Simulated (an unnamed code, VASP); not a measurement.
## Cu32H (interstitial H in fcc Cu, hop from an octahedral to the next tetrahedral site): VASP beside the unnamed code

One calculation is typed for both programs; each brings its own data sets. How far apart do they land? The unnamed-code run is a path of several images between two structures; VASP solves one of them, and the two are compared there.

Calculated with the unnamed code; plane waves, with VASP 6.6.1 beside it; PBEsol.

## (1) The starting structure

The cell holds 33 atoms: 32 Cu and 1 H. Cell: a = 7.128 Å, b = 7.128 Å, c = 7.128 Å, α = 90.0°, β = 90.0°, γ = 90.0°. It derives from Cu (Cu (Fm-3m)). Nearest the centre at fractional (0.750, 0.500, 0.500): H33 at 0.00 Å, Cu13 at 1.82 Å, Cu24 at 1.82 Å, Cu27 at 1.82 Å, Cu31 at 1.82 Å, Cu32 at 1.82 Å, Cu29 at 1.82 Å, Cu2 at 3.10 Å.

## (2) the unnamed code: path of images, PBEsol

The unnamed code runs on its default PAW (the set named soft_2) files.

A single point takes one fixed geometry, so differences don't come from the geometry; what else differs is listed under the comparison.

input.yaml reads:

```yaml
crystal:
  lattice:
    - [7.12805788, 0.0, 0.0]
    - [0.0, 7.12805788, 0.0]
    - [0.0, 0.0, 7.12805788]
  atoms:
    - { symbol: Cu, position: [0.000336106, 0.0, 0.0] }
    - { symbol: Cu, position: [0.001024505, 0.248975495, 0.248975495] }
    - { symbol: Cu, position: [0.25, 0.0, 0.249663894] }
    - { symbol: Cu, position: [0.25, 0.249663894, 0.0] }
    - { symbol: Cu, position: [0.001087019, 0.0, 0.5] }
    - { symbol: Cu, position: [0.001024505, 0.248975495, 0.751024505] }
    - { symbol: Cu, position: [0.25, 0.0, 0.750336106] }
    - { symbol: Cu, position: [0.25, 0.248912981, 0.5] }
    - { symbol: Cu, position: [0.001087019, 0.5, 0.0] }
    - { symbol: Cu, position: [0.001024505, 0.751024505, 0.248975495] }
    - { symbol: Cu, position: [0.25, 0.5, 0.248912981] }
    - { symbol: Cu, position: [0.25, 0.750336106, 0.0] }
    - { symbol: Cu, position: [0.005652977, 0.5, 0.5] }
    - { symbol: Cu, position: [0.001024505, 0.751024505, 0.751024505] }
    - { symbol: Cu, position: [0.25, 0.5, 0.751087019] }
    - { symbol: Cu, position: [0.25, 0.751087019, 0.5] }
    - { symbol: Cu, position: [0.499663894, 0.0, 0.0] }
    - { symbol: Cu, position: [0.498975495, 0.248975495, 0.248975495] }
    - { symbol: Cu, position: [0.75, 0.0, 0.248912981] }
    - { symbol: Cu, position: [0.75, 0.248912981, 0.0] }
    - { symbol: Cu, position: [0.498912981, 0.0, 0.5] }
    - { symbol: Cu, position: [0.498975495, 0.248975495, 0.751024505] }
    - { symbol: Cu, position: [0.75, 0.0, 0.751087019] }
    - { symbol: Cu, position: [0.75, 0.244347023, 0.5] }
    - { symbol: Cu, position: [0.498912981, 0.5, 0.0] }
    - { symbol: Cu, position: [0.498975495, 0.751024505, 0.248975495] }
    - { symbol: Cu, position: [0.75, 0.5, 0.244347023] }
    - { symbol: Cu, position: [0.75, 0.751087019, 0.0] }
    - { symbol: Cu, position: [0.494347023, 0.5, 0.5] }
    - { symbol: Cu, position: [0.498975495, 0.751024505, 0.751024505] }
    - { symbol: Cu, position: [0.75, 0.5, 0.755652977] }
    - { symbol: Cu, position: [0.75, 0.755652977, 0.5] }
    - { symbol: H, position: [0.75, 0.5, 0.5] }
basis:
  ecutwfc: 420
  xc_grid: 2
hamiltonian:
  xc: pbesol
kpoints:
  mp_grid: { grid: [4, 4, 4] }
scf:
  occupations: { method: methfessel_paxton, width: 0.1 }
  max_iter: 120
output:
  forces: true
neb:
  images: 3
  f_tol: 0.04
  climbing: true
  initial_path: idpp
  max_iterations: 45
  order_check: false
  final_atoms:
    - { symbol: Cu, position: [-0.000195812, -0.000797759, -0.000797759] }
    - { symbol: Cu, position: [0.006866633, 0.243133367, 0.243133367] }
    - { symbol: Cu, position: [0.250797759, -0.000797759, 0.250195812] }
    - { symbol: Cu, position: [0.250797759, 0.250195812, -0.000797759] }
    - { symbol: Cu, position: [0.000158986, -0.001027106, 0.501136838] }
    - { symbol: Cu, position: [0.000158986, 0.249841014, 0.752004957] }
    - { symbol: Cu, position: [0.249578145, 0.000421855, 0.750555996] }
    - { symbol: Cu, position: [0.251027106, 0.249841014, 0.501136838] }
    - { symbol: Cu, position: [0.000158986, 0.501136838, -0.001027106] }
    - { symbol: Cu, position: [0.000158986, 0.752004957, 0.249841014] }
    - { symbol: Cu, position: [0.251027106, 0.501136838, 0.249841014] }
    - { symbol: Cu, position: [0.249578145, 0.750555996, 0.000421855] }
    - { symbol: Cu, position: [0.006866633, 0.507844484, 0.507844484] }
    - { symbol: Cu, position: [-0.000195812, 0.75177561, 0.75177561] }
    - { symbol: Cu, position: [0.250797759, 0.500782039, 0.75177561] }
    - { symbol: Cu, position: [0.250797759, 0.75177561, 0.500782039] }
    - { symbol: Cu, position: [0.499444004, 0.000421855, 0.000421855] }
    - { symbol: Cu, position: [0.497995043, 0.249841014, 0.249841014] }
    - { symbol: Cu, position: [0.748863162, -0.001027106, 0.249841014] }
    - { symbol: Cu, position: [0.748863162, 0.249841014, -0.001027106] }
    - { symbol: Cu, position: [0.49822439, -0.000797759, 0.500782039] }
    - { symbol: Cu, position: [0.49822439, 0.250195812, 0.75177561] }
    - { symbol: Cu, position: [0.749217961, -0.000797759, 0.75177561] }
    - { symbol: Cu, position: [0.742155516, 0.243133367, 0.507844484] }
    - { symbol: Cu, position: [0.49822439, 0.500782039, -0.000797759] }
    - { symbol: Cu, position: [0.49822439, 0.75177561, 0.250195812] }
    - { symbol: Cu, position: [0.742155516, 0.507844484, 0.243133367] }
    - { symbol: Cu, position: [0.749217961, 0.75177561, -0.000797759] }
    - { symbol: Cu, position: [0.497995043, 0.501136838, 0.501136838] }
    - { symbol: Cu, position: [0.499444004, 0.750555996, 0.750555996] }
    - { symbol: Cu, position: [0.748863162, 0.501136838, 0.752004957] }
    - { symbol: Cu, position: [0.748863162, 0.752004957, 0.501136838] }
    - { symbol: H, position: [0.874511074, 0.375488926, 0.375488926] }
```

Run with:

```
> dft run input.yaml --threads 8 --pin off --max-ram 14131MiB --backend cpu --events-out ev --progress --plain --runs-dir out
```

Numbers of over 12 decimals in the logs are rounded to 6 here.

Log:

```text
Warning: neb: disabling space-group detection — the band's intermediate images generally break the endpoint symmetry, so no spatial operation reduces the k-mesh or symmetrises the density, except that a semilocal band can use its path's symmetry ahead of convergence; time reversal is kept, so that k and −k are solved as one point where they differ and the mesh holds both, and exact exchange and, on two spinor compone [...]
Engine: dft, aarch64-unknown-linux-gnu
Pseudopotentials: kind: paw
Pseudopotential: Cu, paw, valence charge 19, recommended cutoff 420 eV (normal), Cu.paw
Pseudopotential: H, paw, valence charge 1, recommended cutoff 420 eV (normal), H.paw
Functional definition: PBEsol
  exchange = pbesol_x
  correlation = pbesol_c
NEB image 0
Crystal: 33 atoms, lattice volume = 362.171 Å³
Basis set: ecut = 420 eV, 7075 PW (Γ), exchange–correlation on 96×96×96 points (8 copies of the dense FFT grid, shifted against one another)
Bands: 366, of which v1, the nominal top of the filled ones, is band 305 counted from 1 (304 counted from 0)
Symmetry: 1 space group operations
k-points: 36 of 64 (time reversal used)
Non-local potential: Cu, projectors of the file, l = 0: 3, l = 1: 2, l = 2: 3, l = 3: 1
Non-local potential: H, projectors of the file, l = 0: 2, l = 1: 1
PAW form: soft (Blöchl's): semilocal exchange-correlation on the pseudo side does not see the compensation charge
PAW frozen core: Cu, regenerated for the run's functional, and the local potential with it (the file was generated under x = pbe(κ = 0.804, μ = 0.219515), c = pbe(β = 0.066725))
PAW one-centre angular grid: Cu, 590 points (default); XC on 64 Gauss nodes
PAW one-centre angular grid: H, 110 points (default); XC on 64 Gauss nodes
Initial density: superposition of atomic densities (neutral atoms: chi_scale 0, normalization atom), corrected by the library's trained network
Initial wavefunctions: pseudopotential atomic-orbital guess
Functional: x = pbesol(κ = 0.804, μ = 0.123457), c = pbesol(β = 0.046)
SCF iter   1: F=—  HF=-210856.189196 eV  |F-HF|=—  |Δ(HF+E_count)|=         —  Δρ=1.92e-2  dr2=6.75e-1  ethr=1.77e-3  ⟨swp⟩=4.9  Hψ=41996  notcnv=0  defer=672
preconditioner: auto → Kerker (q_TF=auto, 2.975 Å⁻¹)  [metal: Δε(μ)=0.013 eV  Ē_g=10.416 eV  σ=0.100 eV  W_gap=0.11  n_scr=170 (ndim 8)  ℏωp=36.7 eV  f_vac=0.000  D(μ)=14.05/eV (n_scr^D=122)]
SCF iter   2: F=—  HF=-210856.034666 eV  |F-HF|=—  |Δ(HF+E_count)|=   1.55e-1  S|Δr|=    0.00e0  Δρ=2.29e-3  dr2=1.18e-2  ethr=1.11e-4  ⟨swp⟩=2.0  Hψ=21169  notcnv=0  defer=1889
SCF iter   3: F=—  HF=-210856.028541 eV  |F-HF|=—  |Δ(HF+E_count)|=   6.12e-3  S|Δr|=    0.00e0  Δρ=2.18e-3  dr2=1.09e-2  ethr=1.94e-6  ⟨swp⟩=2.2  Hψ=18678  notcnv=0  defer=1889
SCF iter   4: F=—  HF=-210856.024522 eV  |F-HF|=—  |Δ(HF+E_count)|=   4.02e-3  S|Δr|=    0.00e0  Δρ=2.55e-4  dr2=2.20e-4  ethr=1.79e-6  ⟨swp⟩=2.0  Hψ=17101  notcnv=0  defer=1889
SCF iter   5: F=—  HF=-210856.024824 eV  |F-HF|=—  |Δ(HF+E_count)|=   3.02e-4  S|Δr|=    0.00e0  Δρ=1.62e-4  dr2=6.86e-5  ethr=3.61e-8  ⟨swp⟩=2.0  Hψ=22254  notcnv=0  defer=1889
SCF iter   6: F=—  HF=-210856.024939 eV  |F-HF|=—  |Δ(HF+E_count)|=   1.15e-4  S|Δr|=    0.00e0  Δρ=8.18e-5  dr2=3.85e-5  ethr=1.13e-8  ⟨swp⟩=2.0  Hψ=22254  notcnv=0  defer=1889
SCF iter   7: F=—  HF=-210856.024936 eV  |F-HF|=—  |Δ(HF+E_count)|=   2.39e-6  S|Δr|=    0.00e0  Δρ=4.29e-5  dr2=1.16e-5  ethr=6.32e-9  ⟨swp⟩=2.1  Hψ=15877  notcnv=0  defer=1889
SCF iter   8: F=—  HF=-210856.024935 eV  |F-HF|=—  |Δ(HF+E_count)|=   1.45e-6  S|Δr|=    0.00e0  Δρ=1.19e-5  dr2=1.17e-6  ethr=1.91e-9  ⟨swp⟩=2.0  Hψ=17646  notcnv=0  defer=1889
SCF iter   9: F=-210856.024935 eV  HF=-210856.024935 eV  |F-HF|=6.12e-8  |Δ(HF+E_count)|=   1.41e-7  S|Δr|=    0.00e0  Δρ=2.98e-6  dr2=5.87e-8  ethr=1.64e-11  ⟨swp⟩=2.9  Hψ=41378  notcnv=0
SCF 1 converged in 9 iterations: F = -210856.024935 eV  dr2 = 5.87e-8
  greatest PAW one-centre occupation: 1.000 electrons in one spin orbital (limit 2), on the Cu atom at site 31 (counted from 0), in its partial waves of l = 0
NSCF: frozen V_eff on 36 k-points
NEB image 4
SCF iter   1: F=—  HF=-210855.939952 eV  |F-HF|=—  |Δ(HF+E_count)|=         —  Δρ=1.90e-2  dr2=6.66e-1  ethr=1.77e-3  ⟨swp⟩=4.8  Hψ=41961  notcnv=0  defer=720
preconditioner: auto → Kerker (q_TF=auto, 2.975 Å⁻¹)  [metal: Δε(μ)=0.030 eV  Ē_g=10.444 eV  σ=0.100 eV  W_gap=0.25  n_scr=170 (ndim 8)  ℏωp=36.7 eV  f_vac=0.000  D(μ)=14.32/eV (n_scr^D=122)]
[...]
k-point 35: bands = [... 301 lower, 18.4498, 18.4928, 18.4931, 18.4988, 18.5216, 18.5246, 18.5252, 18.5310, ... 57 higher]
this run last wrote the band of iteration 6 to <dir>
--- NEB band (5 images, 6 band iterations, 168 SCF iterations) ---
  forward barrier  = 0.389824 eV
  backward barrier = 0.143648 eV
  lagrangian_above_aufbau_ev (what the smearing adds, to first order; not taken off the barriers): saddle image -0.000802 eV, end points -0.003268 and +0.000284 eV
  climbing image's point = of an order that was not read
  energies are F+E_penalty+E_count in eV, relative to image 0
  image     s (Å)  Δ vs image 0  max|band force component| (eV/Å)
      0    0.0000      0.000000                                 —
      1    0.4826      0.191051                          1.784e-2
  *   2    0.9652      0.389824                          1.558e-2
      3    1.2754      0.315264                          2.502e-2
      4    1.5855      0.246177                                 —
  climbing-image geometry (image 2):
  cell:  # Å, volume = 362.1710 Å³
    - [7.12805788, 0.0, 0.0]
    - [0.0, 7.12805788, 0.0]
    - [0.0, 0.0, 7.12805788]
  atoms:
    - { symbol: Cu, position: [-0.000901206, 0.00253332, 0.0022821] }
    - { symbol: Cu, position: [-0.00327109, 0.253204, 0.253492] }
    - { symbol: Cu, position: [0.247647, 0.00242175, 0.250767] }
    - { symbol: Cu, position: [0.247500, 0.250964, 0.00231777] }
    - { symbol: Cu, position: [0.000714127, -0.00155295, 0.500870] }
    - { symbol: Cu, position: [0.000640228, 0.249417, 0.750589] }
    - { symbol: Cu, position: [0.249051, 0.000944639, 0.752037] }
    - { symbol: Cu, position: [0.251543, 0.249433, 0.500828] }
    - { symbol: Cu, position: [0.000504997, 0.500761, -0.00148529] }
    - { symbol: Cu, position: [0.000807995, 0.751194, 0.249084] }
    - { symbol: Cu, position: [0.251520, 0.500872, 0.249165] }
    - { symbol: Cu, position: [0.249180, 0.751933, 0.000823256] }
    - { symbol: Cu, position: [0.014582, 0.508875, 0.507839] }
    - { symbol: Cu, position: [0.00076256, 0.752605, 0.752700] }
    - { symbol: Cu, position: [0.252057, 0.500730, 0.752951] }
    - { symbol: Cu, position: [0.252262, 0.752989, 0.500746] }
    - { symbol: Cu, position: [0.498048, 0.000856644, 0.000862266] }
    - { symbol: Cu, position: [0.498977, 0.249292, 0.249127] }
    - { symbol: Cu, position: [0.749107, -0.00153564, 0.249101] }
    - { symbol: Cu, position: [0.749261, 0.249580, -0.00147657] }
    - { symbol: Cu, position: [0.496839, -0.00228997, 0.500770] }
    - { symbol: Cu, position: [0.497317, 0.249272, 0.752761] }
    - { symbol: Cu, position: [0.749257, -0.00213197, 0.753144] }
    - { symbol: Cu, position: [0.741150, 0.234973, 0.508150] }
    - { symbol: Cu, position: [0.497444, 0.500680, -0.00204599] }
    - { symbol: Cu, position: [0.497469, 0.752510, 0.249154] }
    - { symbol: Cu, position: [0.742087, 0.508279, 0.236225] }
    - { symbol: Cu, position: [0.749325, 0.752577, -0.0021109] }
    - { symbol: Cu, position: [0.497794, 0.500463, 0.500411] }
    - { symbol: Cu, position: [0.499854, 0.750089, 0.750296] }
    - { symbol: Cu, position: [0.749676, 0.500343, 0.751587] }
    - { symbol: Cu, position: [0.749513, 0.752473, 0.500465] }
    - { symbol: H, position: [0.826716, 0.422815, 0.424143] }
```

It took 41 min on 8 threads of Arm Neoverse V2, shared host; peak memory 11 GiB.

## (3) VASP: single point, PBEsol

The same cell, functional, mesh and smearing now go to VASP, with its own data sets.

Lines of VASP's logs that name or quote its potential files are left out.

INCAR reads:

```
SYSTEM = Cu32H
PREC = Accurate
ENCUT = 520
EDIFF = 1E-06
NELM = 120
ISMEAR = 1
SIGMA = 0.1
LREAL = Auto
ALGO = Normal
GGA = PS
NBANDS = 204
LASPH = .TRUE.
LORBIT = 11
LWAVE = .FALSE.
LCHARG = .FALSE.
ISIF = 2
GGA_COMPAT = .FALSE.
KPAR = 4
```

POSCAR reads:

```
Cu32H
1.0
    7.1280578828      0.0000000000      0.0000000000
    0.0000000000      7.1280578828      0.0000000000
    0.0000000000      0.0000000000      7.1280578828
Cu H
32 1
Direct
    0.0003360332      0.0000000082      0.0000000082
    0.0010244395      0.2489755109      0.2489755109
    0.2499999422      0.0000000082      0.2496639172
    0.2499999422      0.2496639172      0.0000000082
    0.0010869624      0.0000000082      0.5000000082
    0.0010244395      0.2489755109      0.7510245055
    0.2499999422      0.0000000082      0.7503360992
    0.2499999422      0.2489129880      0.5000000082
    0.0010869624      0.5000000082      0.0000000082
    0.0010244395      0.7510245055      0.2489755109
    0.2499999422      0.5000000082      0.2489129880
    0.2499999422      0.7503360992      0.0000000082
    0.0056529093      0.5000000082      0.5000000082
    0.0010244395      0.7510245055      0.7510245055
    0.2499999422      0.5000000082      0.7510870284
    0.2499999422      0.7510870284      0.5000000082
    0.4996638512      0.0000000082      0.0000000082
    0.4989754449      0.2489755109      0.2489755109
    0.7499999422      0.0000000082      0.2489129880
    0.7499999422      0.2489129880      0.0000000082
    0.4989129220      0.0000000082      0.5000000082
    0.4989754449      0.2489755109      0.7510245055
    0.7499999422      0.0000000082      0.7510870284
    0.7499999422      0.2443470412      0.5000000082
    0.4989129220      0.5000000082      0.0000000082
    0.4989754449      0.7510245055      0.2489755109
    0.7499999422      0.5000000082      0.2443470411
    0.7499999422      0.7510870284      0.0000000082
    0.4943469752      0.5000000082      0.5000000082
    0.4989754449      0.7510245055      0.7510245055
    0.7499999422      0.5000000082      0.7556529753
    0.7499999422      0.7556529753      0.5000000082
    0.7499999422      0.5000000082      0.5000000082
```

KPOINTS reads:

```
Automatic mesh
0
Gamma
4 4 4
0 0 0
```

Potentials, in the order of the species: Cu and H (PBE family, release 64).

Run with:

```
> mpirun -np 4 vasp_std
```

Log:

```text
[banner, memory and clock lines left out]
running    4 mpi-ranks, on    1 nodes
[...]
|                                                                             |
|               ----> ADVICE to this user running VASP <----                  |
|                                                                             |
|     You enforced a specific xc type in the INCAR file but a different       |
|     [... a line on the potential file left out ...]
|     I HOPE YOU KNOW WHAT YOU ARE DOING!                                     |
|                                                                             |

 LDA part: xc-table for (Slater+PW92), standard interpolation
 POSCAR, INCAR and KPOINTS ok, starting setup
[...]
entering main loop
       N       E                     dE             d eps       ncg     rms          rms(c)
DAV:   1     0.411607398621E+04    0.41161E+04   -0.13831E+05  4080   0.313E+03
DAV:   2     0.679057012142E+03   -0.34370E+04   -0.33383E+04  4080   0.708E+02
DAV:   3    -0.102308846761E+03   -0.78137E+03   -0.74007E+03  4080   0.327E+02
DAV:   4    -0.174303878692E+03   -0.71995E+02   -0.67006E+02  4424   0.129E+02
[...]
DAV:  18    -0.140831251267E+03    0.18469E-05   -0.89285E-06  4352   0.246E-02    0.652E-03
DAV:  19    -0.140831249810E+03    0.14567E-05   -0.16272E-06  2528   0.164E-02    0.392E-03
DAV:  20    -0.140831249751E+03    0.59139E-07   -0.96241E-07  2320   0.903E-03
   1 F= -.14083125E+03 E0= -.14083077E+03  d E =-.144524E-02
```

OUTCAR, selected parts (step 3):

```text
  Total        4.6860597      4.6860597      4.6860597      0.0000000      0.0000000     -0.0000000
  in kB       20.7302598     20.7302598     20.7302598      0.0000000      0.0000000     -0.0000000
  external PRESSURE =      20.7302598 kB  Pullay stress =       0.0000000 kB

 POSITION                                       TOTAL-FORCE (eV/Angst)
 -----------------------------------------------------------------------------------
      0.00240      0.00000      0.00000         0.000044      0.000000      0.000000
      0.00730      1.77471      1.77471        -0.001284      0.001284      0.001284
      1.78201      0.00000      1.77962        -0.000000      0.000000     -0.000044
      1.78201      1.77962      0.00000        -0.000000     -0.000044      0.000000
      0.00775      0.00000      3.56403        -0.002691      0.000000      0.000000
      0.00730      1.77471      5.35335        -0.001284      0.001284     -0.001284
      1.78201      0.00000      5.34844        -0.000000      0.000000      0.000044
      1.78201      1.77427      3.56403        -0.000000      0.002691      0.000000
      0.00775      3.56403      0.00000        -0.002691      0.000000      0.000000
      0.00730      5.35335      1.77471        -0.001284     -0.001284      0.001284
      1.78201      3.56403      1.77427        -0.000000      0.000000      0.002691
      1.78201      5.34844      0.00000        -0.000000      0.000044      0.000000
      0.04029      3.56403      3.56403         0.006745      0.000000      0.000000
      0.00730      5.35335      5.35335        -0.001284     -0.001284     -0.001284
[...]
-----------------------------------------------------------------------------------
    total drift:                                0.000027     -0.000032     -0.000027

  FREE ENERGIE OF THE ION-ELECTRON SYSTEM (eV)
  ---------------------------------------------------
  free  energy   TOTEN  =      -140.8312497512 eV

  energy  without entropy=     -140.8298045111  energy(sigma->0) =     -140.83076800

[... 3 further parts left out ...]
[key lines of the parts left out:]
E-fermi :   7.9916
```

The run ends at a pressure of 2.07 GPa, with forces up to 0.0067 eV/Å.

## (4) Comparison

Known differences besides the potentials themselves: the data sets hold 609 valence electrons in the unnamed code (on its default PAW (the set named soft_2) files) and 353 in VASP; the cutoff is 420 eV in the unnamed code and 520 eV in VASP (PREC = Accurate, projectors in real space); the unnamed code makes its cores anew for this functional, VASP keeps those of its PBE data sets. Total energies have different zeros and are not compared.

The largest component of a force difference here is 7 meV/Å.

## (5) Results

```yaml
r_m_s_force_difference_single_point_pbesol: 2.0 meV/Å
```

**Reading.** The r.m.s. force difference is 2.0 meV/Å (single point, PBEsol), within the 12 meV/Å picked in this series as the mark of a large difference. The data sets hold unlike numbers of valence electrons (609 in the unnamed code and 353 in VASP), so part of the differences may come from the potentials. Such differences can come from data sets, numerical settings and the points named under the comparisons, not from the functional's error against experiment.

[Lines on the potential files, build, host, timing and source positions are cut from VASP's logs without a mark.]

[Logs are printed without paths, hosts, clocks, repeated set-up lines and the standing remarks that a program may print on its own settings, such as how far it seeks lower states.]

[Hosts, paths, dates, database ids (printed as entryN), source tags and the programs' standing remarks are cut or masked in the printed files.]

[VASP runs that did not converge can be left out without a line of their own.]
